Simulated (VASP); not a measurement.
# PH4I (P4/nmm) in VASP: single point with PBEsol+D3(BJ)

Aim: the single point of PH4I with PBEsol+D3(BJ).

Program: VASP 6.6.1. These are calculated values, not measurements. Logs are shortened: lines on timing, memory, paths and dates and some standing lists are left out, and cuts for length are marked.

**1. The cell of the first run**

The structure is tetragonal, space group P4/nmm (No. 129). Conventional cell: a = 6.359 Å, b = 6.359 Å, c = 4.653 Å, α = 90.00°, β = 90.00°, γ = 90.00°. H (site symmetry m) has 1 P at 1.40 Å within 1.9 Å. Within 1.9 Å of P (site symmetry -4m2) lie 4 H at 1.40 Å. Within 3.8 Å of I (site symmetry 4mm) lie 16 H at 2.86 to 3.52 Å and 4 P at 3.67 Å.

**2. Single point, PBEsol+D3(BJ)**

The input, INCAR:

```
SYSTEM = PH4I
ALGO = Normal
EDIFF = 1E-6
ENCUT = 500
GGA = PS
GGA_COMPAT = .FALSE.
ISIF = 2
ISMEAR = 0
IVDW = 12
LASPH = .TRUE.
LCHARG = .FALSE.
LREAL = .FALSE.
LWAVE = .FALSE.
NBANDS = 28
NELM = 120
PREC = Accurate
SIGMA = 0.01
```

The input, KPOINTS:

```
k-points
0
G
  3 3 4
  0 0 0
```

The input, POSCAR:

```
PH4I
1.0
    6.3589080000      0.0000000000      0.0000000000
    0.0000000000      6.3589080000      0.0000000000
    0.0000000000      0.0000000000      4.6528470000
H P I
8 2 2
Direct
    0.6787800000      0.5000000000      0.1765400000
    0.0000000000      0.1787800000      0.1765400000
    0.0000000000      0.8212200000      0.1765400000
    0.3212200000      0.5000000000      0.1765400000
    0.1787800000      0.0000000000      0.8234600000
    0.8212200000      0.0000000000      0.8234600000
    0.5000000000      0.6787800000      0.8234600000
    0.5000000000      0.3212200000      0.8234600000
    0.5000000000      0.5000000000      0.0000000000
    0.0000000000      0.0000000000      0.0000000000
    0.5000000000      0.0000000000      0.3927700000
    0.0000000000      0.5000000000      0.6072300000
```

Potentials or basis: VASP PAW PBE potentials, release 64 (H, P, I).

The run is started by

```
$ cat potpaw_PBE.64/H/POTCAR potpaw_PBE.64/P/POTCAR potpaw_PBE.64/I/POTCAR > POTCAR
$ mpirun -np 1 vasp_std > vasp.out
```

OUTCAR:

```text
SYSTEM = PH4I
   EDIFF = 1E-6
   ENCUT = 500
   GGA = PS
   ISIF = 2
   ISMEAR = 0
   IVDW = 12
   LASPH = .TRUE.
   LREAL = .FALSE.
   NELM = 120
   PREC = Accurate
 IVDW          = 12

 ion  position               nearest neighbor table
   1  0.679  0.500  0.177-   9 1.40
   2  0.000  0.179  0.177-  10 1.40
   3  0.000  0.821  0.177-  10 1.40
   4  0.321  0.500  0.177-   9 1.40
   5  0.179  0.000  0.823-  10 1.40
   6  0.821  0.000  0.823-  10 1.40
   7  0.500  0.679  0.823-   9 1.40
   8  0.500  0.321  0.823-   9 1.40
   9  0.500  0.500  0.000-   1 1.40   4 1.40   7 1.40   8 1.40
  10  0.000  0.000  0.000-   2 1.40   3 1.40   5 1.40   6 1.40
  11  0.500  0.000  0.393-
  12  0.000  0.500  0.607-

  LATTYP: Found a simple tetragonal cell.
 ALAT       =     6.3589080000
 C/A-ratio  =     0.7317053494

  Lattice vectors:

 A1 = (   6.3589080000,   0.0000000000,   0.0000000000)
 A2 = (   0.0000000000,   6.3589080000,   0.0000000000)
 A3 = (   0.0000000000,   0.0000000000,   4.6528470000)

Analysis of symmetry for initial positions (statically):
=====================================================================
 Subroutine PRICEL returns:
 Original cell was already a primitive cell.

 Routine SETGRP: Setting up the symmetry group for a
 simple tetragonal supercell.

 Subroutine GETGRP returns: Found 16 space group operations
 (whereof  8 operations were pure point group operations)
 out of a pool of 16 trial point group operations.

The static configuration has the point symmetry D_2d.
 The point group associated with its full space group is D_4h.

Analysis of symmetry for dynamics (positions and initial velocities):
=====================================================================
 Subroutine PRICEL returns:
 Original cell was already a primitive cell.

 Routine SETGRP: Setting up the symmetry group for a
 simple tetragonal supercell.

 Subroutine GETGRP returns: Found 16 space group operations
 (whereof  8 operations were pure point group operations)
 out of a pool of 16 trial point group operations.

The dynamic configuration has the point symmetry D_2d.
 The point group associated with its full space group is D_4h.

 Subroutine INISYM returns: Found 16 space group operations
 (whereof  8 operations are pure point group operations),
 and found     1 'primitive' translations

----------------------------------------------------------------------------------------

                                     Primitive cell

  volume of cell :     188.1412

  direct lattice vectors                    reciprocal lattice vectors
     6.358908000  0.000000000  0.000000000     0.157259706  0.000000000  0.000000000
     0.000000000  6.358908000  0.000000000     0.000000000  0.157259706  0.000000000
     0.000000000  0.000000000  4.652847000     0.000000000  0.000000000  0.214922176

  length of vectors
     6.358908000  6.358908000  4.652847000     0.157259706  0.157259706  0.214922176

  position of ions in fractional coordinates (direct lattice)
     0.678780000  0.500000000  0.176540000
     0.000000000  0.178780000  0.176540000
     0.000000000  0.821220000  0.176540000
     0.321220000  0.500000000  0.176540000
     0.178780000  0.000000000  0.823460000
     0.821220000  0.000000000  0.823460000
     0.500000000  0.678780000  0.823460000
     0.500000000  0.321220000  0.823460000
     0.500000000  0.500000000  0.000000000
     0.000000000  0.000000000  0.000000000
     0.500000000  0.000000000  0.392770000
     0.000000000  0.500000000  0.607230000

  ion indices of the primitive-cell ions
   primitive index   ion index
                 1           1
                 2           2
                 3           3
                 4           4
                 5           5
                 6           6
                 7           7
                 8           8
                 9           9
                10          10
                11          11
                12          12

----------------------------------------------------------------------------------------

 KPOINTS: k-points

Automatic generation of k-mesh.
 Grid dimensions read from file:
 generate k-points for:    3    3    4

 Generating k-lattice:

  Cartesian coordinates                     Fractional coordinates (reciprocal lattice)
     0.052419902  0.000000000  0.000000000     0.333333333  0.000000000  0.000000000
     0.000000000  0.052419902  0.000000000     0.000000000  0.333333333  0.000000000
     0.000000000  0.000000000  0.053730544     0.000000000  0.000000000  0.250000000

  Length of vectors
     0.052419902  0.052419902  0.053730544

  Shift w.r.t. Gamma in fractional coordinates (k-lattice)
     0.000000000  0.000000000  0.000000000

 Subroutine IBZKPT returns following result:
 ===========================================

 Found      9 irreducible k-points:

 Following reciprocal coordinates:
            Coordinates               Weight
  0.000000  0.000000  0.000000      1.000000
  0.333333  0.000000  0.000000      4.000000
  0.333333  0.333333  0.000000      4.000000
  0.000000  0.000000  0.250000      2.000000
  0.333333  0.000000  0.250000      8.000000
  0.333333  0.333333  0.250000      8.000000
  0.000000  0.000000  0.500000      1.000000
  0.333333  0.000000  0.500000      4.000000
  0.333333  0.333333  0.500000      4.000000
   k-points           NKPTS =      9   k-points in BZ     NKDIM =      9   number of bands    NBANDS=     28
   number of dos      NEDOS =    301   number of ions     NIONS =     12
   total plane-waves  NPLWV =  82944
   dimension x,y,z NGX =    48 NGY =   48 NGZ =   36
   dimension x,y,z NGXF=    96 NGYF=   96 NGZF=   72
   ions per type =               8   2   2
   NGX,Y,Z   is equivalent  to a cutoff of  12.55, 12.55, 12.86 a.u.
   NGXF,Y,Z  is equivalent  to a cutoff of  25.10, 25.10, 25.73 a.u.
 SYSTEM =  PH4I
   PREC   = accura    normal or accurate (medium, high low for compatibility)
   ISTART =      0    job   : 0-new  1-cont  2-samecut
   ICHARG =      2    charge: 1-file 2-atom 10-const
   ISPIN  =      1    spin polarized calculation?
   LNONCOLLINEAR =      F non collinear calculations
   LSORBIT =      F    spin-orbit coupling
   LASPH  =      T    aspherical Exc in radial PAW
   ENCUT  =  500.0 eV  36.75 Ry    6.06 a.u.  11.59 11.59  8.48*2*pi/ulx,y,z
   NELM   =    120;   NELMIN=  2; NELMDL= -5     # of ELM steps
   EDIFF  = 0.1E-05   stopping-criterion for ELM
   LREAL  =      F    real-space projection
   EDIFFG = 0.1E-04   stopping-criterion for IOM
   NSW    =      0    number of steps for IOM
   IBRION =     -1    ionic relax: 0-MD 1-quasi-New 2-CG
   NFREE  =      0    steps in history (QN), initial steepest desc. (CG)
   ISIF   =      2    stress and relaxation
   ISYM   =      2    0-nonsym 1-usesym 2-fastsym
   POTIM  = 0.5000    time-step for ionic-motion
   TEBEG  =    0.0;   TEEND  =   0.0 temperature during run
   PSTRESS=    0.0 pullay stress
   NELECT =      32.0000    total number of electrons
   NUPDOWN=      -1.0000    fix difference up-down
   EMIN   =  10.00;   EMAX   =-10.00  energy-range for DOS
   EFERMI =   0.00;   METHOD = LEGACY
   ISMEAR =     0;   SIGMA  =   0.01  broadening in eV -4-tet -1-fermi 0-gaus
   EFERMI_NEDOS =   21; number of points for ismear=-14 and -15
   IALGO  =     38    algorithm
   IMIX   =      4    mixing-type and parameters
     AMIX     =   0.40;   BMIX     =  1.00
     AMIX_MAG =   1.60;   BMIX_MAG =  1.00
  volume/ion in A,a.u.               =      15.68       105.80
  Fermi-wavevector in a.u.,A,eV,Ry     =   0.907048  1.714072 11.194001  0.822736
  Thomas-Fermi vector in A             =   2.030809
   LORBIT       =      0    0 simple, 1 ext, 2 COOP (PROOUT), +10 PAW based schemes
   GGA     = PS    functional components
   LHFCALC =     F    Hartree Fock is set to
   AEXX    =    0.0000 exact exchange contribution
   IVDW    =    12    specifies the selected vdW correction
   LEPSILON=     F    determine dielectric tensor
   LRPA    =     F    only Hartree local field effects (RPA)
 non-spin polarized calculation
 Gauss-broadening in eV      SIGMA  =   0.01
  energy-cutoff  :      500.00
  volume of cell :      188.14
 maximum number of plane-waves:      4821
 NGX is ok and might be reduce to    48
   NGX = 23   NGY = 23   NGZ = 17

 number of electron      31.9999997 magnetization

 Free energy of the ion-electron system (eV)
  ---------------------------------------------------
  ext. energy  EPLUGINS =         0.00000000
  ---------------------------------------------------
  free energy    TOTEN  =       -42.45606886 eV

  energy without entropy =      -42.45606886  energy(sigma->0) =      -42.45606886

 E-fermi :   1.0708     XC(G=0):  -8.0819

 val. band max:        0.9681735411   @ k =   0.0000   0.0000   0.0000
 cond. band min:       4.7641697075   @ k =   0.0000   0.0000   0.0000
 fundamental gap:      3.7959961664
 Fermi energy:         1.0707515449

 k-point     1 :       0.0000    0.0000    0.0000
  band No.  band energies     occupation
      1     -11.6919      2.00000
      2     -11.2463      2.00000
      3      -9.5646      2.00000
      4      -9.3934      2.00000
      5      -4.9888      2.00000
      6      -4.9888      2.00000
[... 20 lines left out ...]
     27      10.0162      0.00000
     28      10.5330      0.00000

 k-point     2 :       0.3333    0.0000    0.0000
  band No.  band energies     occupation
      1     -11.5618      2.00000
      2     -11.3299      2.00000
      3      -9.6127      2.00000
      4      -9.5126      2.00000
      5      -4.8643      2.00000
      6      -4.7018      2.00000
[... 209 lines left out ...]
 k-point     9 :       0.3333    0.3333    0.5000
  band No.  band energies     occupation
      1     -11.3217      2.00000
      2     -11.2547      2.00000
      3      -9.6069      2.00000
      4      -9.5349      2.00000
      5      -5.1387      2.00000
      6      -4.9619      2.00000
[... 20 lines left out ...]
     27       9.6855      0.00000
     28       9.7747      0.00000

------------------------ aborting loop because EDIFF is reached ----------------------------------------

 Edisp (eV)   -1.15196

 E8    (eV) :    -0.6698

  FORCE on cell =-STRESS in cart. coord.  units (eV):
  Direction    XX          YY          ZZ          XY          YZ          ZX
  --------------------------------------------------------------------------------------
  -------------------------------------------------------------------------------------
  Total      -0.76349    -0.76349    -0.88055     0.00000     0.00000     0.00000
  in kB      -6.50174    -6.50174    -7.49863     0.00000     0.00000     0.00000
  external pressure =       -6.83 kB  Pullay stress =        0.00 kB

 VOLUME and BASIS-vectors are now :
 -----------------------------------------------------------------------------
  energy-cutoff  :      500.00
  volume of cell :      188.14
      direct lattice vectors                 reciprocal lattice vectors
     6.358908000  0.000000000  0.000000000     0.157259706  0.000000000  0.000000000
     0.000000000  6.358908000  0.000000000     0.000000000  0.157259706  0.000000000
     0.000000000  0.000000000  4.652847000     0.000000000  0.000000000  0.214922176

 POSITION                                       TOTAL-FORCE (eV/Angst)
 -----------------------------------------------------------------------------------
      4.31630      3.17945      0.82141         0.403731     -0.000000      0.281307
      0.00000      1.13685      0.82141        -0.000000      0.403731      0.281307
      0.00000      5.22206      0.82141        -0.000000     -0.403731      0.281307
      2.04261      3.17945      0.82141        -0.403731     -0.000000      0.281307
      1.13685      0.00000      3.83143         0.403731      0.000000     -0.281307
      5.22206      0.00000      3.83143        -0.403731      0.000000     -0.281307
      3.17945      4.31630      3.83143        -0.000000      0.403731     -0.281307
      3.17945      2.04261      3.83143        -0.000000     -0.403731     -0.281307
      3.17945      3.17945      0.00000        -0.000000      0.000000      0.000000
      0.00000      0.00000      0.00000        -0.000000     -0.000000      0.000000
      3.17945      0.00000      1.82750        -0.000000      0.000000      0.044929
      0.00000      3.17945      2.82535        -0.000000     -0.000000     -0.044929
 -----------------------------------------------------------------------------------
    total drift:                               -0.000000     -0.000000     -0.000000

  FREE ENERGIE OF THE ION-ELECTRON SYSTEM (eV)
  ---------------------------------------------------
  free  energy   TOTEN  =       -43.6080296546 eV

  energy  without entropy=      -43.6080296546  energy(sigma->0) =      -43.60802965
```

It took 42 s on 1 thread of Intel Xeon (Emerald Rapids), shared host; peak memory 0.3 GiB.

Results:

* Free energy: -43.6080 eV
* Pressure: -0.7 GPa
* Largest force: 0.492 eV/Å
* Band gap on the k mesh: 3.80 eV
* Dispersion energy per atom: -0.096 eV

Forces on the atoms (eV/Å):
```
H    0.404  0.000  0.281
H    0.000  0.404  0.281
H    0.000 -0.404  0.281
H   -0.404  0.000  0.281
H    0.404  0.000 -0.281
H   -0.404  0.000 -0.281
H    0.000  0.404 -0.281
H    0.000 -0.404 -0.281
P    0.000  0.000  0.000
P    0.000  0.000  0.000
I    0.000  0.000  0.045
I    0.000  0.000 -0.045
```

Caveat: the PAW data sets were made with another functional, which shifts forces and pressure a little; spin-orbit coupling is left out, which moves the levels of the heavy elements. A k mesh can miss the band edges.
